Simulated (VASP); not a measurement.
# LuPd (Pm-3m) in VASP: notebook, part 2 of 2

VASP 6.6.1.

### 3 Electric field gradients, PBEsol

Input file INCAR:

```
ALGO = Normal
EDIFF = 1E-8
ENCUT = 520
GGA = PS
ISIF = 2
ISMEAR = -1
LASPH = T
LCHARG = F
LEFG = T
LREAL = F
LWAVE = F
NBANDS = 24
NELM = 60
PREC = Accurate
SIGMA = 0.05
```

Input file KPOINTS:

```
k-points
0
Gamma
  10 10 10
```

Input file POSCAR:

```
LuPd
1.0
    3.4150000000      0.0000000000      0.0000000000
    0.0000000000      3.4150000000      0.0000000000
    0.0000000000      0.0000000000      3.4150000000
Lu Pd
1 1
Direct
    0.0000000000      0.0000000000      0.0000000000
    0.5000000000      0.5000000000      0.5000000000
```

Potentials or basis: VASP PAW PBE potentials, release 64 (Lu, Pd).

On the command line:

```
$ cat potpaw_PBE.64/Lu/POTCAR potpaw_PBE.64/Pd/POTCAR > POTCAR
$ mpirun -np 1 vasp_std > vasp.out
```

OUTCAR:

```text
EDIFF = 1E-8
   ENCUT = 520
   GGA = PS
   ISIF = 2
   ISMEAR = -1
   LASPH = T
   LREAL = F
   NELM = 60
   PREC = Accurate

 ion  position               nearest neighbor table
   1  0.000  0.000  0.000-   2 2.96   2 2.96   2 2.96   2 2.96   2 2.96   2 2.96   2 2.96   2 2.96

   2  0.500  0.500  0.500-   1 2.96   1 2.96   1 2.96   1 2.96   1 2.96   1 2.96   1 2.96   1 2.96

  LATTYP: Found a simple cubic cell.
 ALAT       =     3.4150000000

  Lattice vectors:

 A1 = (   3.4150000000,   0.0000000000,   0.0000000000)
 A2 = (   0.0000000000,   3.4150000000,   0.0000000000)
 A3 = (   0.0000000000,   0.0000000000,   3.4150000000)

Analysis of symmetry for initial positions (statically):
=====================================================================
 Subroutine PRICEL returns:
 Original cell was already a primitive cell.

 Routine SETGRP: Setting up the symmetry group for a
 simple cubic supercell.

 Subroutine GETGRP returns: Found 48 space group operations
 (whereof 48 operations were pure point group operations)
 out of a pool of 48 trial point group operations.

The static configuration has the point symmetry O_h .

Analysis of symmetry for dynamics (positions and initial velocities):
=====================================================================
 Subroutine PRICEL returns:
 Original cell was already a primitive cell.

 Routine SETGRP: Setting up the symmetry group for a
 simple cubic supercell.

 Subroutine GETGRP returns: Found 48 space group operations
 (whereof 48 operations were pure point group operations)
 out of a pool of 48 trial point group operations.

The dynamic configuration has the point symmetry O_h .

 Subroutine INISYM returns: Found 48 space group operations
 (whereof 48 operations are pure point group operations),
 and found     1 'primitive' translations

----------------------------------------------------------------------------------------

                                     Primitive cell

  volume of cell :      39.8265

  direct lattice vectors                    reciprocal lattice vectors
     3.415000000  0.000000000  0.000000000     0.292825769  0.000000000  0.000000000
     0.000000000  3.415000000  0.000000000     0.000000000  0.292825769  0.000000000
     0.000000000  0.000000000  3.415000000     0.000000000  0.000000000  0.292825769

  length of vectors
     3.415000000  3.415000000  3.415000000     0.292825769  0.292825769  0.292825769

  position of ions in fractional coordinates (direct lattice)
     0.000000000  0.000000000  0.000000000
     0.500000000  0.500000000  0.500000000

  ion indices of the primitive-cell ions
   primitive index   ion index
                 1           1
                 2           2

----------------------------------------------------------------------------------------

 KPOINTS: k-points

Automatic generation of k-mesh.
 Grid dimensions read from file:
 generate k-points for:   10   10   10
[... 69 lines left out ...]
   NFREE  =      0    steps in history (QN), initial steepest desc. (CG)
   ISIF   =      2    stress and relaxation
   ISYM   =      2    0-nonsym 1-usesym 2-fastsym
   POTIM  = 0.5000    time-step for ionic-motion
   TEBEG  =    0.0;   TEEND  =   0.0 temperature during run
   PSTRESS=    0.0 pullay stress
   NELECT =      35.0000    total number of electrons
   NUPDOWN=      -1.0000    fix difference up-down
   EMIN   =  10.00;   EMAX   =-10.00  energy-range for DOS
   EFERMI =   0.00;   METHOD = LEGACY
   ISMEAR =    -1;   SIGMA  =   0.05  broadening in eV -4-tet -1-fermi 0-gaus
   EFERMI_NEDOS =   21; number of points for ismear=-14 and -15
   IALGO  =     38    algorithm
   IMIX   =      4    mixing-type and parameters
     AMIX     =   0.40;   BMIX     =  1.00
     AMIX_MAG =   1.60;   BMIX_MAG =  1.00
  volume/ion in A,a.u.               =      19.91       134.38
  Fermi-wavevector in a.u.,A,eV,Ry     =   1.568099  2.963277 33.455834  2.458934
  Thomas-Fermi vector in A             =   2.670181
   LORBIT       =      0    0 simple, 1 ext, 2 COOP (PROOUT), +10 PAW based schemes
   GGA     = PS    functional components
   LHFCALC =     F    Hartree Fock is set to
   AEXX    =    0.0000 exact exchange contribution
   IVDW    =     0    specifies the selected vdW correction
   LEPSILON=     F    determine dielectric tensor
   LRPA    =     F    only Hartree local field effects (RPA)
 non-spin polarized calculation
  energy-cutoff  :      520.00
  volume of cell :       39.83
 maximum number of plane-waves:      1108
 NGX is ok and might be reduce to    28
   NGX = 13   NGY = 13   NGZ = 13

 number of electron      35.0000009 magnetization

 Free energy of the ion-electron system (eV)
  ---------------------------------------------------
  ext. energy  EPLUGINS =         0.00000000
  ---------------------------------------------------
  free energy    TOTEN  =       -12.69789124 eV

  energy without entropy =      -12.68274174  energy(sigma->0) =      -12.69031649

 E-fermi :   5.6944     XC(G=0): -12.2258

 val. band max:        5.6870450048   @ k =   0.5000   0.5000   0.2000
 cond. band min:       5.7220285703   @ k =   0.4000   0.3000   0.1000
 fundamental gap:      0.0349835655
 Fermi energy:         5.6944453820

 k-point     1 :       0.0000    0.0000    0.0000
  band No.  band energies     occupation
      1     -50.5618      2.00000
      2     -21.1105      2.00000
      3     -21.1105      2.00000
      4     -21.1105      2.00000
      5      -1.4557      2.00000
      6       0.7431      2.00000
[... 637 lines left out ...]
     23      12.2129      0.00000
     24      15.9455      0.00000

 [... further k-points ...]

------------------------ aborting loop because EDIFF is reached ----------------------------------------

  FORCE on cell =-STRESS in cart. coord.  units (eV):
  Direction    XX          YY          ZZ          XY          YZ          ZX
  --------------------------------------------------------------------------------------
  -------------------------------------------------------------------------------------
  Total       -0.4886991     -0.4886991     -0.4886991      0.0000000      0.0000000      0.0000000
  in kB      -19.6598403    -19.6598403    -19.6598403      0.0000000      0.0000000      0.0000000
  external PRESSURE =     -19.6598403 kB  Pullay stress =       0.0000000 kB

 VOLUME and BASIS-vectors are now :
 -----------------------------------------------------------------------------
  energy-cutoff  :      520.00
  volume of cell :       39.83
      direct lattice vectors                 reciprocal lattice vectors
     3.415000000  0.000000000  0.000000000     0.292825769  0.000000000  0.000000000
     0.000000000  3.415000000  0.000000000     0.000000000  0.292825769  0.000000000
     0.000000000  0.000000000  3.415000000     0.000000000  0.000000000  0.292825769

 POSITION                                       TOTAL-FORCE (eV/Angst)
 -----------------------------------------------------------------------------------
      0.00000      0.00000      0.00000         0.000000      0.000000      0.000000
      1.70750      1.70750      1.70750         0.000000      0.000000      0.000000
 -----------------------------------------------------------------------------------
    total drift:                               -0.000000      0.000000      0.000000

  FREE ENERGIE OF THE ION-ELECTRON SYSTEM (eV)
  ---------------------------------------------------
  free  energy   TOTEN  =       -12.6978912353 eV

  energy  without entropy=      -12.6827417419  energy(sigma->0) =      -12.69031649

 Electric field gradients (V/A^2)
---------------------------------------------------------------------
 ion       V_xx      V_yy      V_zz      V_xy      V_xz      V_yz
---------------------------------------------------------------------
   1       0.000     0.000     0.000    -0.000     0.000    -0.000
   2       0.000     0.000     0.000     0.000    -0.000    -0.000
---------------------------------------------------------------------

 Electric field gradients after diagonalization (V/A^2)
 (convention: |V_zz| > |V_xx| > |V_yy|)
----------------------------------------------------------------------
 ion       V_xx      V_yy      V_zz     asymmetry (V_yy - V_xx)/ V_zz
----------------------------------------------------------------------
   1       0.000     0.000     0.000      -0.082
   2       0.000     0.000     0.000      -0.114
----------------------------------------------------------------------

           NMR quadrupolar parameters

 Cq : quadrupolar parameter    Cq=e*Q*V_zz/h
 eta: asymmetry parameters     (V_yy - V_xx)/ V_zz
 Q  : nuclear electric quadrupole moment in mb (millibarn)
----------------------------------------------------------------------
 ion       Cq(MHz)       eta       Q (mb)
----------------------------------------------------------------------
   1       0.000      -0.082       1.000
   2       0.000      -0.114       1.000
----------------------------------------------------------------------
```

Wall time 82 s (1 thread of Intel Xeon 8259CL, shared host); peak memory 0.21 GiB.

Results:

```
Free energy                             : -12.6979 eV
Pressure                                : -2.0 GPa
Band gap on the k mesh                  : zero (an odd number of electrons rules out a gap without spin polarisation)
Largest electric field gradient by atom : zero within the noise of the run
```

Levels at points of the mesh, in eV from the Fermi level:
| k point | band 14 | band 15 | band 16 | band 17 | band 18 | band 19 | band 20 | band 21 |
| --- | --- | --- | --- | --- | --- | --- | --- | --- |
| (0.00, 0.00, 0.00) | -4.54 | -2.87 | -2.87 | -2.87 | 1.68 | 1.68 | 5.84 | 5.84 |
| (0.50, 0.00, 0.00) | -3.63 | -2.98 | -2.98 | -2.55 | -0.89 | 0.39 | 2.27 | 2.27 |
| (0.50, 0.50, 0.00) | -3.59 | -3.59 | -2.08 | -0.80 | 0.86 | 0.86 | 2.11 | 4.95 |
| (0.50, 0.50, 0.50) | -3.66 | -2.05 | -2.05 | -1.21 | -1.21 | -1.21 | 4.37 | 7.04 |

Caveat: the PAW data sets were made with another functional, which shifts forces and pressure a little; spin-orbit coupling is left out, which moves the levels of the heavy elements.

### 4 Electric field gradients, PBEsol (20.11 Å³/atom)

This run uses another cell than the first one, of 20.11 Å³/atom.

Input file INCAR:

```
PREC = Accurate
ENCUT = 520
EDIFF = 1E-8
ISMEAR = -1
SIGMA = 0.05
LREAL = False
LASPH = True
NELM = 60
ALGO = Normal
ISIF = 2
LWAVE = False
LCHARG = False
GGA = PS
LEFG = True
NBANDS = 24
```

Input file KPOINTS:

```
regular mesh
0
Gamma
  10 10 10
```

Input file POSCAR:

```
LuPd
1.0
    3.4263455983      0.0000000000      0.0000000000
    0.0000000000      3.4263455983      0.0000000000
    0.0000000000      0.0000000000      3.4263455983
Lu Pd
1 1
Direct
    0.0000000000      0.0000000000      0.0000000000
    0.5000000000      0.5000000000      0.5000000000
```

Potentials or basis: VASP PAW PBE potentials, release 64 (Lu, Pd).

On the command line:

```
$ cat potpaw_PBE.64/Lu/POTCAR potpaw_PBE.64/Pd/POTCAR > POTCAR
$ mpirun -np 1 vasp_std > vasp.out
```

OUTCAR:

```text
PREC = Accurate
   ENCUT = 520
   EDIFF = 1E-8
   ISMEAR = -1
   LREAL = False
   LASPH = True
   NELM = 60
   ISIF = 2
   GGA = PS

 ion  position               nearest neighbor table
   1  0.000  0.000  0.000-   2 2.97   2 2.97   2 2.97   2 2.97   2 2.97   2 2.97   2 2.97   2 2.97

   2  0.500  0.500  0.500-   1 2.97   1 2.97   1 2.97   1 2.97   1 2.97   1 2.97   1 2.97   1 2.97

  LATTYP: Found a simple cubic cell.
 ALAT       =     3.4263455983

  Lattice vectors:

 A1 = (   3.4263455983,   0.0000000000,   0.0000000000)
 A2 = (   0.0000000000,   3.4263455983,   0.0000000000)
 A3 = (   0.0000000000,   0.0000000000,   3.4263455983)

Analysis of symmetry for initial positions (statically):
=====================================================================
 Subroutine PRICEL returns:
 Original cell was already a primitive cell.

[... 838 lines left out ...]
  energy-cutoff  :      520.00
  volume of cell :       40.22
      direct lattice vectors                 reciprocal lattice vectors
     3.426345598  0.000000000  0.000000000     0.291856140  0.000000000  0.000000000
     0.000000000  3.426345598  0.000000000     0.000000000  0.291856140  0.000000000
     0.000000000  0.000000000  3.426345598     0.000000000  0.000000000  0.291856140

 POSITION                                       TOTAL-FORCE (eV/Angst)
 -----------------------------------------------------------------------------------
      0.00000      0.00000      0.00000         0.000000      0.000000      0.000000
      1.71317      1.71317      1.71317         0.000000      0.000000      0.000000
 -----------------------------------------------------------------------------------
    total drift:                               -0.000000      0.000000      0.000000

  FREE ENERGIE OF THE ION-ELECTRON SYSTEM (eV)
  ---------------------------------------------------
  free  energy   TOTEN  =       -12.6919829765 eV

  energy  without entropy=      -12.6767047337  energy(sigma->0) =      -12.68434386

 Electric field gradients (V/A^2)
---------------------------------------------------------------------
 ion       V_xx      V_yy      V_zz      V_xy      V_xz      V_yz
---------------------------------------------------------------------
   1      -0.000    -0.000    -0.000     0.000    -0.000    -0.000
   2      -0.000     0.000     0.000     0.000     0.000     0.000
---------------------------------------------------------------------

 Electric field gradients after diagonalization (V/A^2)
 (convention: |V_zz| > |V_xx| > |V_yy|)
----------------------------------------------------------------------
 ion       V_xx      V_yy      V_zz     asymmetry (V_yy - V_xx)/ V_zz
----------------------------------------------------------------------
   1      -0.000    -0.000    -0.000      -0.147
   2      -0.000     0.000     0.000       0.122
----------------------------------------------------------------------

           NMR quadrupolar parameters

 Cq : quadrupolar parameter    Cq=e*Q*V_zz/h
 eta: asymmetry parameters     (V_yy - V_xx)/ V_zz
 Q  : nuclear electric quadrupole moment in mb (millibarn)
----------------------------------------------------------------------
 ion       Cq(MHz)       eta       Q (mb)
----------------------------------------------------------------------
   1      -0.000      -0.147       1.000
   2       0.000       0.122       1.000
----------------------------------------------------------------------
```

OSZICAR:

```text
N       E                     dE             d eps       ncg     rms          rms(c)
DAV:   1     0.169623010260E+03    0.16962E+03   -0.14581E+04  3632   0.482E+03
DAV:   2    -0.101691329791E+01   -0.17064E+03   -0.16193E+03  3136   0.515E+02
DAV:   3    -0.128166548511E+02   -0.11800E+02   -0.11625E+02  3176   0.895E+01
DAV:   4    -0.132125650475E+02   -0.39591E+00   -0.39515E+00  3744   0.152E+01
DAV:   5    -0.132226879139E+02   -0.10123E-01   -0.10122E-01  3472   0.225E+00    0.676E+00
DAV:   6    -0.128811145271E+02    0.34157E+00   -0.23348E+00  3176   0.139E+01    0.288E+00
DAV:   7    -0.127282411331E+02    0.15287E+00   -0.36904E-01  4560   0.262E+01    0.173E+00
DAV:   8    -0.126948295056E+02    0.33412E-01   -0.78974E-02  3584   0.222E+00    0.462E-01
DAV:   9    -0.126917665188E+02    0.30630E-02   -0.11789E-02  4400   0.151E+00    0.151E-01
DAV:  10    -0.126920998521E+02   -0.33333E-03   -0.14358E-03  3840   0.434E-01    0.863E-02
DAV:  11    -0.126919831798E+02    0.11667E-03   -0.53475E-04  4032   0.257E-01    0.123E-02
DAV:  12    -0.126919829898E+02    0.19005E-06   -0.18072E-05  3584   0.387E-02    0.499E-03
DAV:  13    -0.126919829471E+02    0.42613E-07   -0.87250E-07  4648   0.122E-02    0.523E-04
DAV:  14    -0.126919829968E+02   -0.49688E-07   -0.68830E-08  3320   0.197E-03    0.405E-04
DAV:  15    -0.126919829789E+02    0.17933E-07   -0.90472E-09  2216   0.243E-03    0.161E-04
DAV:  16    -0.126919829765E+02    0.23610E-08   -0.25594E-09  1704   0.124E-03
   1 F= -.12691983E+02 E0= -.12684344E+02  d E =-.152782E-01
```

stdout:

```text
POSCAR found type information on POSCAR LuPd
 POSCAR found :  2 types and       2 ions
 scaLAPACK will be used
 -----------------------------------------------------------------------------
|                                                                             |
|                                                                             |
|     You enforced a specific xc type in the INCAR file but a different       |
|     I HOPE YOU KNOW WHAT YOU ARE DOING!                                     |
|                                                                             |
 -----------------------------------------------------------------------------

 LDA part: xc-table for (Slater+PW92), standard interpolation
 POSCAR, INCAR and KPOINTS ok, starting setup
 FFT: planning ... GRIDC
 FFT: planning ... GRID_SOFT
 FFT: planning ... GRID
 WAVECAR not read
 entering main loop
ion   1

ion   2
```

Run time: 91 s. Hardware: 1 thread of Intel Xeon 8259CL, shared host; peak memory 0.21 GiB.

What came out:

| Item | Value |
| --- | --- |
| Free energy | -12.6920 eV |
| Pressure | -3.0 GPa |
| Band gap on the k mesh | zero (an odd number of electrons rules out a gap without spin polarisation) |
| Largest electric field gradient by atom | zero within the noise of the run |

Caveat: the PAW data sets were made with another functional, which shifts forces and pressure a little; spin-orbit coupling is left out, which moves the levels of the heavy elements.
